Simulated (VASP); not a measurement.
# TcB (P6_3/mmc) in VASP: single point with PBEsol

Aim: the single point of TcB with PBEsol.

All numbers are computed with VASP 6.6.1; they aren't measurements. Logs are shortened: lines on timing, memory, paths and dates and some standing lists are left out, and cuts for length are marked.

### Step 1. The cell of the first run

It takes space group P6_3/mmc (No. 194, hexagonal). The conventional cell has a = 2.847 Å, b = 2.847 Å, c = 5.888 Å, α = 90.00°, β = 90.00°, γ = 120.00°. Tc (site symmetry -3m) has 6 B at 2.21 Å and 8 Tc at 2.85 to 2.94 Å within 3.0 Å. Within 2.9 Å of B (site symmetry -6m2) lie 6 Tc at 2.21 Å and 6 B at 2.85 Å.

### Step 2. Single point, PBEsol

Input file INCAR:

```
  PREC = Accurate
  ENCUT = 500
  EDIFF = 1E-6
  ISMEAR = 1
  SIGMA = 0.1
  LREAL = F
  LASPH = T
  NELM = 120
  ALGO = Normal
  ISIF = 2
  LWAVE = F
  LCHARG = T
  GGA = PS
  LELF = T
  LVHAR = T
  NBANDS = 24
  GGA_COMPAT = F
```

Input file KPOINTS:

```
Automatic mesh
0
Gamma
  10 10 4
```

Input file POSCAR:

```
TcB
1.0
    2.8474648846      0.0000000000      0.0000000000
   -1.4237324423      2.4659769264      0.0000000000
    0.0000000000      0.0000000000      5.8880264100
Tc B
2 2
Direct
    0.0000000000      0.0000000000      0.0000000000
    0.0000000000      0.0000000000      0.5000000000
    0.6666666667      0.3333333333      0.7500000000
    0.3333333333      0.6666666667      0.2500000000
```

Potentials or basis: VASP PAW PBE potentials, release 64 (Tc_pv, B).

Started as:

```bash
$ cat potpaw_PBE.64/Tc_pv/POTCAR potpaw_PBE.64/B/POTCAR > POTCAR
$ mpirun -np 1 vasp_std > vasp.out
```

OUTCAR:

```text
PREC = Accurate
   ENCUT = 500
   EDIFF = 1E-6
   ISMEAR = 1
   LREAL = F
   LASPH = T
   NELM = 120
   ISIF = 2
   GGA = PS

 ion  position               nearest neighbor table
   1  0.000  0.000  0.000-   3 2.21   4 2.21   4 2.21   3 2.21   3 2.21   4 2.21   2 2.94   2 2.94

   2  0.000  0.000  0.500-   3 2.21   4 2.21   4 2.21   3 2.21   3 2.21   4 2.21   1 2.94   1 2.94

   3  0.667  0.333  0.750-   1 2.21   2 2.21   1 2.21   2 2.21   1 2.21   2 2.21
   4  0.333  0.667  0.250-   1 2.21   2 2.21   1 2.21   2 2.21   1 2.21   2 2.21

  LATTYP: Found a hexagonal cell.
 ALAT       =     2.8474648846
 C/A-ratio  =     2.0678135284

  Lattice vectors:

 A1 = (   2.8474648846,   0.0000000000,   0.0000000000)
 A2 = (  -1.4237324423,   2.4659769264,   0.0000000000)
 A3 = (   0.0000000000,   0.0000000000,   5.8880264100)

Analysis of symmetry for initial positions (statically):
=====================================================================
 Subroutine PRICEL returns:
 Original cell was already a primitive cell.

 Routine SETGRP: Setting up the symmetry group for a
 hexagonal supercell.

 Subroutine GETGRP returns: Found 24 space group operations
 (whereof 12 operations were pure point group operations)
 out of a pool of 24 trial point group operations.

The static configuration has the point symmetry D_3d.
 The point group associated with its full space group is D_6h.

Analysis of symmetry for dynamics (positions and initial velocities):
=====================================================================
 Subroutine PRICEL returns:
 Original cell was already a primitive cell.

 Routine SETGRP: Setting up the symmetry group for a
 hexagonal supercell.

 Subroutine GETGRP returns: Found 24 space group operations
 (whereof 12 operations were pure point group operations)
 out of a pool of 24 trial point group operations.

The dynamic configuration has the point symmetry D_3d.
 The point group associated with its full space group is D_6h.

 Subroutine INISYM returns: Found 24 space group operations
 (whereof 12 operations are pure point group operations),
 and found     1 'primitive' translations

----------------------------------------------------------------------------------------

                                     Primitive cell

  volume of cell :      41.3444

  direct lattice vectors                    reciprocal lattice vectors
     2.847464885  0.000000000  0.000000000     0.351189581  0.202759399  0.000000000
    -1.423732442  2.465976926  0.000000000     0.000000000  0.405518798  0.000000000
     0.000000000  0.000000000  5.888026410     0.000000000  0.000000000  0.169836195

  length of vectors
     2.847464885  2.847464885  5.888026410     0.405518798  0.405518798  0.169836195

  position of ions in fractional coordinates (direct lattice)
     0.000000000  0.000000000  0.000000000
     0.000000000  0.000000000  0.500000000
     0.666666667  0.333333333  0.750000000
     0.333333333  0.666666667  0.250000000

  ion indices of the primitive-cell ions
   primitive index   ion index
                 1           1
                 2           2
                 3           3
                 4           4

----------------------------------------------------------------------------------------

 KPOINTS: Automatic mesh

Automatic generation of k-mesh.
 Grid dimensions read from file:
 generate k-points for:   10   10    4

 Generating k-lattice:

  Cartesian coordinates                     Fractional coordinates (reciprocal lattice)
     0.035118958  0.020275940  0.000000000     0.100000000  0.000000000  0.000000000
     0.000000000  0.040551880  0.000000000     0.000000000  0.100000000  0.000000000
     0.000000000  0.000000000  0.042459049     0.000000000  0.000000000  0.250000000

  Length of vectors
     0.040551880  0.040551880  0.042459049

  Shift w.r.t. Gamma in fractional coordinates (k-lattice)
     0.000000000  0.000000000  0.000000000

 Subroutine IBZKPT returns following result:
 ===========================================

 Found     42 irreducible k-points:

 Following reciprocal coordinates:
            Coordinates               Weight
  0.000000  0.000000  0.000000      1.000000
  0.100000  0.000000  0.000000      6.000000
  0.200000  0.000000  0.000000      6.000000
  0.300000  0.000000  0.000000      6.000000
  0.400000  0.000000  0.000000      6.000000
  0.500000  0.000000  0.000000      3.000000
[... 16 lines left out ...]
  0.300000  0.100000  0.250000     24.000000
  0.400000  0.100000  0.250000     24.000000
 [... further k-points ...]
   k-points           NKPTS =     42   k-points in BZ     NKDIM =     42   number of bands    NBANDS=     24
   number of dos      NEDOS =    301   number of ions     NIONS =      4
   total plane-waves  NPLWV =  27648
   dimension x,y,z NGX =    24 NGY =   24 NGZ =   48
   dimension x,y,z NGXF=    48 NGYF=   48 NGZF=   96
   ions per type =               2   2
   NGX,Y,Z   is equivalent  to a cutoff of  14.01, 14.01, 13.55 a.u.
   NGXF,Y,Z  is equivalent  to a cutoff of  28.02, 28.02, 27.11 a.u.
 SYSTEM =  unknown system
   PREC   = accura    normal or accurate (medium, high low for compatibility)
   ISTART =      0    job   : 0-new  1-cont  2-samecut
   ICHARG =      2    charge: 1-file 2-atom 10-const
   ISPIN  =      1    spin polarized calculation?
   LNONCOLLINEAR =      F non collinear calculations
   LSORBIT =      F    spin-orbit coupling
   LASPH  =      T    aspherical Exc in radial PAW
   ENCUT  =  500.0 eV  36.75 Ry    6.06 a.u.   5.19  5.19 10.74*2*pi/ulx,y,z
   NELM   =    120;   NELMIN=  2; NELMDL= -5     # of ELM steps
   EDIFF  = 0.1E-05   stopping-criterion for ELM
   LREAL  =      F    real-space projection
   EDIFFG = 0.1E-04   stopping-criterion for IOM
   NSW    =      0    number of steps for IOM
   IBRION =     -1    ionic relax: 0-MD 1-quasi-New 2-CG
   NFREE  =      0    steps in history (QN), initial steepest desc. (CG)
   ISIF   =      2    stress and relaxation
   ISYM   =      2    0-nonsym 1-usesym 2-fastsym
   POTIM  = 0.5000    time-step for ionic-motion
   TEBEG  =    0.0;   TEEND  =   0.0 temperature during run
   PSTRESS=    0.0 pullay stress
   NELECT =      32.0000    total number of electrons
   NUPDOWN=      -1.0000    fix difference up-down
   EMIN   =  10.00;   EMAX   =-10.00  energy-range for DOS
   EFERMI =   0.00;   METHOD = LEGACY
   ISMEAR =     1;   SIGMA  =   0.10  broadening in eV -4-tet -1-fermi 0-gaus
   EFERMI_NEDOS =   21; number of points for ismear=-14 and -15
   IALGO  =     38    algorithm
   IMIX   =      4    mixing-type and parameters
     AMIX     =   0.40;   BMIX     =  1.00
     AMIX_MAG =   1.60;   BMIX_MAG =  1.00
  volume/ion in A,a.u.               =      10.34        69.75
  Fermi-wavevector in a.u.,A,eV,Ry     =   1.503093  2.840433 30.739477  2.259288
  Thomas-Fermi vector in A             =   2.614248
   LORBIT       =      0    0 simple, 1 ext, 2 COOP (PROOUT), +10 PAW based schemes
   GGA     = PS    functional components
   LHFCALC =     F    Hartree Fock is set to
   AEXX    =    0.0000 exact exchange contribution
   IVDW    =     0    specifies the selected vdW correction
   LEPSILON=     F    determine dielectric tensor
   LRPA    =     F    only Hartree local field effects (RPA)
 non-spin polarized calculation
 Methfessel and Paxton  Order N= 1 SIGMA  =   0.10
  energy-cutoff  :      500.00
  volume of cell :       41.34
 maximum number of plane-waves:      1067
 NGX is ok and might be reduce to    24
   NGX = 11   NGY = 11   NGZ = 21

 number of electron      31.9999999 magnetization

 Free energy of the ion-electron system (eV)
  ---------------------------------------------------
  ext. energy  EPLUGINS =         0.00000000
  ---------------------------------------------------
  free energy    TOTEN  =       -37.63146167 eV

  energy without entropy =      -37.63105642  energy(sigma->0) =      -37.63132658

 E-fermi :  10.7331     XC(G=0): -13.5051

 val. band max:       10.7312551157   @ k =   0.3000   0.2000   0.0000
 cond. band min:      10.7827978914   @ k =   0.2000   0.0000   0.5000
 fundamental gap:      0.0515427756
 Fermi energy:        10.7330986455

 k-point     1 :       0.0000    0.0000    0.0000
  band No.  band energies     occupation
      1     -28.1526      2.00000
      2     -27.7650      2.00000
      3     -27.6842      2.00000
      4     -27.6842      2.00000
      5     -27.6518      2.00000
      6     -27.6518      2.00000
[... 16 lines left out ...]
     23      20.4451      0.00000
     24      20.4451      0.00000

 k-point     2 :       0.1000    0.0000    0.0000
  band No.  band energies     occupation
      1     -28.1402      2.00000
      2     -27.7554      2.00000
      3     -27.7536      2.00000
      4     -27.7194      2.00000
      5     -27.7002      2.00000
      6     -27.6673      2.00000
[... 16 lines left out ...]
     23      19.8414      0.00000
     24      20.1442      0.00000

 k-point     3 :       0.2000    0.0000    0.0000
  band No.  band energies     occupation
      1     -28.1074      2.00000
      2     -27.9328      2.00000
      3     -27.8936      2.00000
      4     -27.7421      2.00000
      5     -27.7297      2.00000
      6     -27.7075      2.00000
[... 16 lines left out ...]
     23      18.8443      0.00000
     24      19.8842      0.00000

 k-point     4 :       0.3000    0.0000    0.0000
  band No.  band energies     occupation
      1     -28.1493      2.00000
      2     -28.1041      2.00000
      3     -28.0667      2.00000
      4     -27.7935      2.00000
      5     -27.7569      2.00000
      6     -27.6980      2.00000
[... 16 lines left out ...]
     23      18.4373      0.00000
     24      20.2010      0.00000

 k-point     5 :       0.4000    0.0000    0.0000
  band No.  band energies     occupation
      1     -28.3201      2.00000
      2     -28.2705      2.00000
      3     -28.0334      2.00000
      4     -27.8346      2.00000
      5     -27.7965      2.00000
      6     -27.6720      2.00000
[... 16 lines left out ...]
     23      19.3332      0.00000
     24      20.6643      0.00000

 k-point     6 :       0.5000    0.0000    0.0000
  band No.  band energies     occupation
      1     -28.3845      2.00000
      2     -28.3332      2.00000
      3     -28.0206      2.00000
      4     -27.8502      2.00000
      5     -27.8116      2.00000
      6     -27.6621      2.00000
[... 16 lines left out ...]
     23      19.9576      0.00000
     24      20.8578      0.00000
[... 379 lines left out ...]
 k-point    21 :       0.1000    0.1000    0.2500
  band No.  band energies     occupation
      1     -28.0634      2.00000
      2     -27.8677      2.00000
      3     -27.8407      2.00000
      4     -27.7944      2.00000
      5     -27.7294      2.00000
      6     -27.7052      2.00000
[... 16 lines left out ...]
     23      19.0634      0.00000
     24      19.1279      0.00000

 k-point    22 :       0.2000    0.1000    0.2500
  band No.  band energies     occupation
      1     -28.0521      2.00000
      2     -28.0307      2.00000
      3     -28.0184      2.00000
      4     -27.7881      2.00000
      5     -27.7662      2.00000
      6     -27.7608      2.00000
[... 16 lines left out ...]
     23      18.5029      0.00000
     24      19.2802      0.00000

 k-point    23 :       0.3000    0.1000    0.2500
  band No.  band energies     occupation
      1     -28.2319      2.00000
      2     -28.1983      2.00000
      3     -27.9915      2.00000
      4     -27.8469      2.00000
      5     -27.8199      2.00000
      6     -27.7344      2.00000
[... 16 lines left out ...]
     23      18.8121      0.00000
     24      19.4150      0.00000

 k-point    24 :       0.4000    0.1000    0.2500
  band No.  band energies     occupation
      1     -28.3412      2.00000
      2     -28.3055      2.00000
      3     -27.9693      2.00000
      4     -27.8831      2.00000
      5     -27.8550      2.00000
      6     -27.7158      2.00000
[... 16 lines left out ...]
     23      19.3189      0.00000
     24      19.5035      0.00000

 [... further k-points ...]

------------------------ aborting loop because EDIFF is reached ----------------------------------------

  FORCE on cell =-STRESS in cart. coord.  units (eV):
  Direction    XX          YY          ZZ          XY          YZ          ZX
  --------------------------------------------------------------------------------------
  -------------------------------------------------------------------------------------
  Total       -0.2140281     -0.2140281      0.0379774     -0.0000000     -0.0000000      0.0000000
  in kB       -8.2940028     -8.2940028      1.4716964     -0.0000000     -0.0000000      0.0000000
  external PRESSURE =      -5.0387697 kB  Pullay stress =       0.0000000 kB

 VOLUME and BASIS-vectors are now :
 -----------------------------------------------------------------------------
  energy-cutoff  :      500.00
  volume of cell :       41.34
      direct lattice vectors                 reciprocal lattice vectors
     2.847464885  0.000000000  0.000000000     0.351189581  0.202759399  0.000000000
    -1.423732442  2.465976926  0.000000000     0.000000000  0.405518798  0.000000000
     0.000000000  0.000000000  5.888026410     0.000000000  0.000000000  0.169836195

 POSITION                                       TOTAL-FORCE (eV/Angst)
 -----------------------------------------------------------------------------------
      0.00000      0.00000      0.00000        -0.000000     -0.000000     -0.000000
      0.00000      0.00000      2.94401         0.000000     -0.000000     -0.000000
      1.42373      0.82199      4.41602        -0.000000     -0.000000     -0.000000
     -0.00000      1.64398      1.47201         0.000000      0.000000      0.000000
 -----------------------------------------------------------------------------------
    total drift:                               -0.000000      0.000000      0.000000

  FREE ENERGIE OF THE ION-ELECTRON SYSTEM (eV)
  ---------------------------------------------------
  free  energy   TOTEN  =       -37.6314616678 eV

  energy  without entropy=      -37.6310564174  energy(sigma->0) =      -37.63132658
```

Wall time 27 s (1 thread of Intel Xeon 8481C, shared host); peak memory 0.19 GiB.

Results:

```
Free energy            : -37.6315 eV
Pressure               : -0.5 GPa
Band gap on the k mesh : zero (bands 16 and 17 overlap by 1.22 eV)
```

Caveat: the PAW data sets were made with another functional, which shifts forces and pressure a little.

The gap in the log of VASP goes by the Fermi energy; the results here count the filled bands.